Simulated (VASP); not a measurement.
# Rh4O in VASP: further runs

Rh4O is run at these levels: PBEsol; tasks: single point.

Everything below comes from runs of VASP 6.6.1. Logs are shortened: lines on timing, memory, paths and dates and some standing lists are left out, and cuts for length are marked.

## (1) The cell of the first run

The cell holds a slab with vacuum, 5 atoms: a = 2.673 Å, b = 2.673 Å, c = 24.670 Å, α = 90.00°, β = 90.00°, γ = 90.00°.

## (2) Single point, PBEsol

The input, INCAR:

```
ALGO = Normal
DIPOL = 0.5 0.5 0.497
EDIFF = 1E-7
ENCUT = 520
GGA = PS
IDIPOL = 3
ISIF = 2
ISMEAR = 0
LASPH = True
LCHARG = True
LDIPOL = True
LELF = True
LREAL = False
LVACPOTAV = True
LVHAR = True
LWAVE = False
NBANDS = 41
NELM = 60
PREC = Accurate
SIGMA = 0.1
```

The input, KPOINTS:

```
k-points
0
Gamma
  11 11 1
```

The input, POSCAR:

```
Rh4O
1.0
    2.6728587967      0.0000000000      0.0000000000
    0.0000000000      2.6728587967      0.0000000000
    0.0000000000      0.0000000000     24.6699897408
Rh O
4 1
Direct
    0.5000000000      0.5000000000      0.3445481773
    0.0000000000      0.0000000000      0.4211593393
    0.5000000000      0.5000000000      0.4981437395
    0.0000000000      0.0000000000      0.5747613613
    0.0000000000      0.0000000000      0.6440850108
```

Potentials or basis: VASP PAW PBE potentials, release 64 (Rh_pv, O).

Launch:

```bash
> cat potpaw_PBE.64/Rh_pv/POTCAR potpaw_PBE.64/O/POTCAR > POTCAR
> mpirun -np 1 vasp_std > vasp.out
```

OUTCAR:

```text
EDIFF = 1E-7
   ENCUT = 520
   GGA = PS
   ISIF = 2
   ISMEAR = 0
   LASPH = True
   LREAL = False
   NELM = 60
   PREC = Accurate

 ion  position               nearest neighbor table
   1  0.500  0.500  0.345-   2 2.67   2 2.67   2 2.67   2 2.67
   2  0.000  0.000  0.421-   1 2.67   1 2.67   1 2.67   1 2.67   3 2.68   3 2.68   3 2.68   3 2.68

   3  0.500  0.500  0.498-   4 2.67   4 2.67   4 2.67   4 2.67   2 2.68   2 2.68   2 2.68   2 2.68

   4  0.000  0.000  0.575-   5 1.71   3 2.67   3 2.67   3 2.67   3 2.67
   5  0.000  0.000  0.644-   4 1.71

  LATTYP: Found a simple tetragonal cell.
 ALAT       =     2.6728587967
 C/A-ratio  =     9.2298140745

  Lattice vectors:

 A1 = (   2.6728587967,   0.0000000000,   0.0000000000)
 A2 = (   0.0000000000,   2.6728587967,   0.0000000000)
 A3 = (   0.0000000000,   0.0000000000,  24.6699897408)

Analysis of symmetry for initial positions (statically):
=====================================================================
 Subroutine PRICEL returns:
 Original cell was already a primitive cell.

 Routine SETGRP: Setting up the symmetry group for a
 simple tetragonal supercell.

 Subroutine GETGRP returns: Found  8 space group operations
 (whereof  8 operations were pure point group operations)
 out of a pool of 16 trial point group operations.

The static configuration has the point symmetry C_4v.

Analysis of symmetry for dynamics (positions and initial velocities):
=====================================================================
 Subroutine PRICEL returns:
 Original cell was already a primitive cell.

 Routine SETGRP: Setting up the symmetry group for a
 simple tetragonal supercell.

 Subroutine GETGRP returns: Found  8 space group operations
 (whereof  8 operations were pure point group operations)
 out of a pool of 16 trial point group operations.

The dynamic configuration has the point symmetry C_4v.

 Subroutine INISYM returns: Found  8 space group operations
 (whereof  8 operations are pure point group operations),
 and found     1 'primitive' translations

----------------------------------------------------------------------------------------

                                     Primitive cell

  volume of cell :     176.2467

  direct lattice vectors                    reciprocal lattice vectors
     2.672858797  0.000000000  0.000000000     0.374131249  0.000000000  0.000000000
     0.000000000  2.672858797  0.000000000     0.000000000  0.374131249  0.000000000
     0.000000000  0.000000000 24.669989741     0.000000000  0.000000000  0.040535080

  length of vectors
     2.672858797  2.672858797 24.669989741     0.374131249  0.374131249  0.040535080

  position of ions in fractional coordinates (direct lattice)
     0.500000000  0.500000000  0.344548177
     0.000000000  0.000000000  0.421159339
     0.500000000  0.500000000  0.498143740
     0.000000000  0.000000000  0.574761361
     0.000000000  0.000000000  0.644085011

  ion indices of the primitive-cell ions
   primitive index   ion index
                 1           1
                 2           2
                 3           3
                 4           4
                 5           5

----------------------------------------------------------------------------------------

 KPOINTS: k-points

Automatic generation of k-mesh.
 Grid dimensions read from file:
 generate k-points for:   11   11    1

 Generating k-lattice:

  Cartesian coordinates                     Fractional coordinates (reciprocal lattice)
     0.034011932  0.000000000  0.000000000     0.090909091  0.000000000  0.000000000
     0.000000000  0.034011932  0.000000000     0.000000000  0.090909091  0.000000000
     0.000000000  0.000000000  0.040535080     0.000000000  0.000000000  1.000000000

  Length of vectors
     0.034011932  0.034011932  0.040535080

  Shift w.r.t. Gamma in fractional coordinates (k-lattice)
     0.000000000  0.000000000  0.000000000

 Subroutine IBZKPT returns following result:
 ===========================================

 Found     21 irreducible k-points:

 Following reciprocal coordinates:
            Coordinates               Weight
  0.000000  0.000000  0.000000      1.000000
  0.090909  0.000000  0.000000      4.000000
  0.181818  0.000000  0.000000      4.000000
  0.272727  0.000000  0.000000      4.000000
  0.363636  0.000000  0.000000      4.000000
  0.454545  0.000000  0.000000      4.000000
[... 13 lines left out ...]
  0.454545  0.363636  0.000000      8.000000
  0.454545  0.454545  0.000000      4.000000
   k-points           NKPTS =     21   k-points in BZ     NKDIM =     21   number of bands    NBANDS=     41
   number of dos      NEDOS =    301   number of ions     NIONS =      5
   total plane-waves  NPLWV =  76800
   dimension x,y,z NGX =    20 NGY =   20 NGZ =  192
   dimension x,y,z NGXF=    40 NGYF=   40 NGZF=  384
   ions per type =               4   1
   NGX,Y,Z   is equivalent  to a cutoff of  12.44, 12.44, 12.94 a.u.
   NGXF,Y,Z  is equivalent  to a cutoff of  24.88, 24.88, 25.88 a.u.
 SYSTEM =  unknown system
   PREC   = accura    normal or accurate (medium, high low for compatibility)
   ISTART =      0    job   : 0-new  1-cont  2-samecut
   ICHARG =      2    charge: 1-file 2-atom 10-const
   ISPIN  =      1    spin polarized calculation?
   LNONCOLLINEAR =      F non collinear calculations
   LSORBIT =      F    spin-orbit coupling
   LASPH  =      T    aspherical Exc in radial PAW
   ENCUT  =  520.0 eV  38.22 Ry    6.18 a.u.   4.97  4.97 45.87*2*pi/ulx,y,z
   NELM   =     60;   NELMIN=  2; NELMDL= -5     # of ELM steps
   EDIFF  = 0.1E-06   stopping-criterion for ELM
   LREAL  =      F    real-space projection
   EDIFFG = 0.1E-05   stopping-criterion for IOM
   NSW    =      0    number of steps for IOM
   IBRION =     -1    ionic relax: 0-MD 1-quasi-New 2-CG
   NFREE  =      0    steps in history (QN), initial steepest desc. (CG)
   ISIF   =      2    stress and relaxation
   ISYM   =      2    0-nonsym 1-usesym 2-fastsym
   POTIM  = 0.5000    time-step for ionic-motion
   TEBEG  =    0.0;   TEEND  =   0.0 temperature during run
   PSTRESS=    0.0 pullay stress
   NELECT =      66.0000    total number of electrons
   NUPDOWN=      -1.0000    fix difference up-down
   EMIN   =  10.00;   EMAX   =-10.00  energy-range for DOS
   EFERMI =   0.00;   METHOD = LEGACY
   ISMEAR =     0;   SIGMA  =   0.10  broadening in eV -4-tet -1-fermi 0-gaus
   EFERMI_NEDOS =   21; number of points for ismear=-14 and -15
   IALGO  =     38    algorithm
   IMIX   =      4    mixing-type and parameters
     AMIX     =   0.40;   BMIX     =  1.00
     AMIX_MAG =   1.60;   BMIX_MAG =  1.00
  volume/ion in A,a.u.               =      35.25       237.87
  Fermi-wavevector in a.u.,A,eV,Ry     =   1.180001  2.229879 18.944793  1.392403
  Thomas-Fermi vector in A             =   2.316302
   LORBIT       =      0    0 simple, 1 ext, 2 COOP (PROOUT), +10 PAW based schemes
   GGA     = PS    functional components
   LHFCALC =     F    Hartree Fock is set to
   AEXX    =    0.0000 exact exchange contribution
   IVDW    =     0    specifies the selected vdW correction
   LEPSILON=     F    determine dielectric tensor
   LRPA    =     F    only Hartree local field effects (RPA)
 non-spin polarized calculation
 Gauss-broadening in eV      SIGMA  =   0.10
  energy-cutoff  :      520.00
  volume of cell :      176.25
 maximum number of plane-waves:      4777
 NGX is ok and might be reduce to    20
   NGX =  9   NGY =  9   NGZ = 91

 dipolmoment           0.000000      0.000000     -0.029316 electrons x Angstroem

 number of electron      65.9999983 magnetization

 dipolmoment           0.000000      0.000000      0.100294 electrons x Angstroem

 Free energy of the ion-electron system (eV)
  ---------------------------------------------------
  ext. energy  EPLUGINS =         0.00000000
  ---------------------------------------------------
  free energy    TOTEN  =       -35.88402918 eV

  energy without entropy =      -35.84568318  energy(sigma->0) =      -35.86485618

 E-fermi :  -0.3649     XC(G=0):  -5.6752

 val. band max:       -0.3671634168   @ k =   0.4545   0.0000   0.0000
 cond. band min:      -0.3498196272   @ k =   0.4545   0.3636   0.0000
 fundamental gap:      0.0173437895
 Fermi energy:        -0.3649086549

 k-point     1 :       0.0000    0.0000    0.0000
  band No.  band energies     occupation
      1     -48.5389      2.00000
      2     -47.2753      2.00000
      3     -47.2197      2.00000
      4     -47.2197      2.00000
      5     -46.9415      2.00000
      6     -46.9415      2.00000
[... 33 lines left out ...]
     40       1.7183      0.00000
     41       4.8668      0.00000

 k-point     2 :       0.0909    0.0000    0.0000
  band No.  band energies     occupation
      1     -48.5351      2.00000
      2     -47.2985      2.00000
      3     -47.2240      2.00000
      4     -47.2158      2.00000
      5     -47.0076      2.00000
      6     -46.9363      2.00000
[... 33 lines left out ...]
     40       2.5965      0.00000
     41       5.0610      0.00000

 k-point     3 :       0.1818    0.0000    0.0000
  band No.  band energies     occupation
      1     -48.5252      2.00000
      2     -47.3795      2.00000
      3     -47.2198      2.00000
      4     -47.2051      2.00000
      5     -47.1091      2.00000
      6     -46.9268      2.00000
[... 33 lines left out ...]
     40       3.8666      0.00000
     41       5.6386      0.00000

 k-point     4 :       0.2727    0.0000    0.0000
  band No.  band energies     occupation
      1     -48.5130      2.00000
      2     -47.4903      2.00000
      3     -47.2333      2.00000
      4     -47.2214      2.00000
      5     -47.1911      2.00000
      6     -47.0088      2.00000
[... 693 lines left out ...]
     40       6.9863      0.00000
     41       8.4853      0.00000

 k-point    20 :       0.4545    0.3636    0.0000
  band No.  band energies     occupation
      1     -48.4486      2.00000
      2     -47.5977      2.00000
      3     -47.5386      2.00000
      4     -47.3339      2.00000
      5     -47.2980      2.00000
      6     -47.1359      2.00000
[... 33 lines left out ...]
     40       7.1972      0.00000
     41       7.7586      0.00000

 k-point    21 :       0.4545    0.4545    0.0000
  band No.  band energies     occupation
      1     -48.4396      2.00000
      2     -47.5959      2.00000
      3     -47.5959      2.00000
      4     -47.3377      2.00000
      5     -47.3349      2.00000
      6     -47.1359      2.00000
[... 33 lines left out ...]
     40       7.4689      0.00000
     41       8.9460      0.00000

------------------------ aborting loop because EDIFF is reached ----------------------------------------

  FORCE on cell =-STRESS in cart. coord.  units (eV):
  Direction    XX          YY          ZZ          XY          YZ          ZX
  --------------------------------------------------------------------------------------
  -------------------------------------------------------------------------------------
  Total       -1.4661454     -1.4661454     -1.1411658      0.0000000      0.0000000      0.0000000
  in kB      -13.3280500    -13.3280500    -10.3738107      0.0000000      0.0000000      0.0000000
  external PRESSURE =     -12.3433035 kB  Pullay stress =       0.0000000 kB

 VOLUME and BASIS-vectors are now :
 -----------------------------------------------------------------------------
  energy-cutoff  :      520.00
  volume of cell :      176.25
      direct lattice vectors                 reciprocal lattice vectors
     2.672858797  0.000000000  0.000000000     0.374131249  0.000000000  0.000000000
     0.000000000  2.672858797  0.000000000     0.000000000  0.374131249  0.000000000
     0.000000000  0.000000000 24.669989741     0.000000000  0.000000000  0.040535080

 POSITION                                       TOTAL-FORCE (eV/Angst)
 -----------------------------------------------------------------------------------
      1.33643      1.33643      8.50000        -0.000000     -0.000000      0.746838
      0.00000      0.00000     10.39000         0.000000     -0.000000     -0.744301
      1.33643      1.33643     12.28920         0.000000     -0.000000      0.000098
      0.00000      0.00000     14.17936         0.000000      0.000000     -0.197231
      0.00000      0.00000     15.88957         0.000000     -0.000000      0.194597
 -----------------------------------------------------------------------------------
    total drift:                                0.000000      0.000000      0.000127

  FREE ENERGIE OF THE ION-ELECTRON SYSTEM (eV)
  ---------------------------------------------------
  free  energy   TOTEN  =       -35.8840291785 eV

  energy  without entropy=      -35.8456831780  energy(sigma->0) =      -35.86485618

 vacuum level on the upper side and lower side of the slab         7.366         4.826
```

Run time: 2.8 min. Hardware: 1 thread of Intel Xeon 6975P-C (Granite Rapids), shared host; peak memory 0.32 GiB.

Results:

| Item | Value |
| --- | --- |
| Free energy | -35.8840 eV |
| Largest force | 0.747 eV/Å |
| Band gap on the k mesh | zero (bands 33 and 34 overlap by 1.25 eV) |

Forces in eV/Å, atoms in the order of the input:
```
Rh   0.000  0.000  0.747
Rh   0.000  0.000 -0.744
Rh   0.000  0.000  0.000
Rh   0.000  0.000 -0.197
O    0.000  0.000  0.195
```

Levels at points of the mesh, in eV from the Fermi level:
| k point | band 29 | band 30 | band 31 | band 32 | band 33 | band 34 | band 35 | band 36 | band 37 | band 38 |
| --- | --- | --- | --- | --- | --- | --- | --- | --- | --- | --- |
| (0.00, 0.00, 0.00) | -1.17 | -1.17 | -0.86 | -0.42 | 0.14 | 0.15 | 0.21 | 0.21 | 0.59 | 1.00 |

Caveat: the PAW data sets were made with another functional, which shifts forces and pressure a little.

## (3) Single point, PBEsol

The input, INCAR:

```
SYSTEM = Rh4O
PREC = Accurate
ENCUT = 520
EDIFF = 1E-6
ISMEAR = 0
SIGMA = 0.1
LREAL = .FALSE.
LASPH = .TRUE.
NELM = 60
ALGO = Normal
ISIF = 2
LWAVE = .FALSE.
LCHARG = .FALSE.
LDIPOL = .TRUE.
IDIPOL = 3
DIPOL = 0.5 0.5 0.491
GGA = PS
NBANDS = 41
```

The input, KPOINTS:

```
Automatic mesh
0
G
  11 11 1
  0 0 0
```

The input, POSCAR:

```
Rh4O
1.0
    2.6728587967      0.0000000000      0.0000000000
    0.0000000000      2.6728587967      0.0000000000
    0.0000000000      0.0000000000     24.6699897408
Rh O
4 1
Direct
    0.5000000000      0.5000000000      0.3445481773
    0.0000000000      0.0000000000      0.4211593393
    0.5000000000      0.5000000000      0.4973764486
    0.0000000000      0.0000000000      0.5768404167
    0.5000000000      0.5000000000      0.6171498107
```

Potentials or basis: VASP PAW PBE potentials, release 64 (Rh_pv, O).

Launch:

```bash
> cat potpaw_PBE.64/Rh_pv/POTCAR potpaw_PBE.64/O/POTCAR > POTCAR
> mpirun -np 1 vasp_std > vasp.out
```

It took 2.3 min on 1 thread of Intel Xeon 6975P-C (Granite Rapids), shared host; peak memory 0.32 GiB.

Results (log left out):

```
Free energy            : -36.2690 eV
Largest force          : 0.763 eV/Å
Band gap on the k mesh : zero (bands 33 and 34 overlap by 1.36 eV)
```

Forces in eV/Å, atoms in the order of the input:
```
Rh   0.000  0.000  0.763
Rh   0.000  0.000 -0.762
Rh   0.000  0.000 -0.006
Rh   0.000  0.000 -0.011
O    0.000  0.000  0.017
```

Levels at points of the mesh, in eV from the Fermi level:
```tsv
k point	band 30	band 31	band 32	band 33	band 34	band 35	band 36	band 37
(0.00, 0.00, 0.00)	-1.28	-0.98	-0.70	-0.07	0.07	0.07	0.07	0.57
```

Caveat: the PAW data sets were made with another functional, which shifts forces and pressure a little.
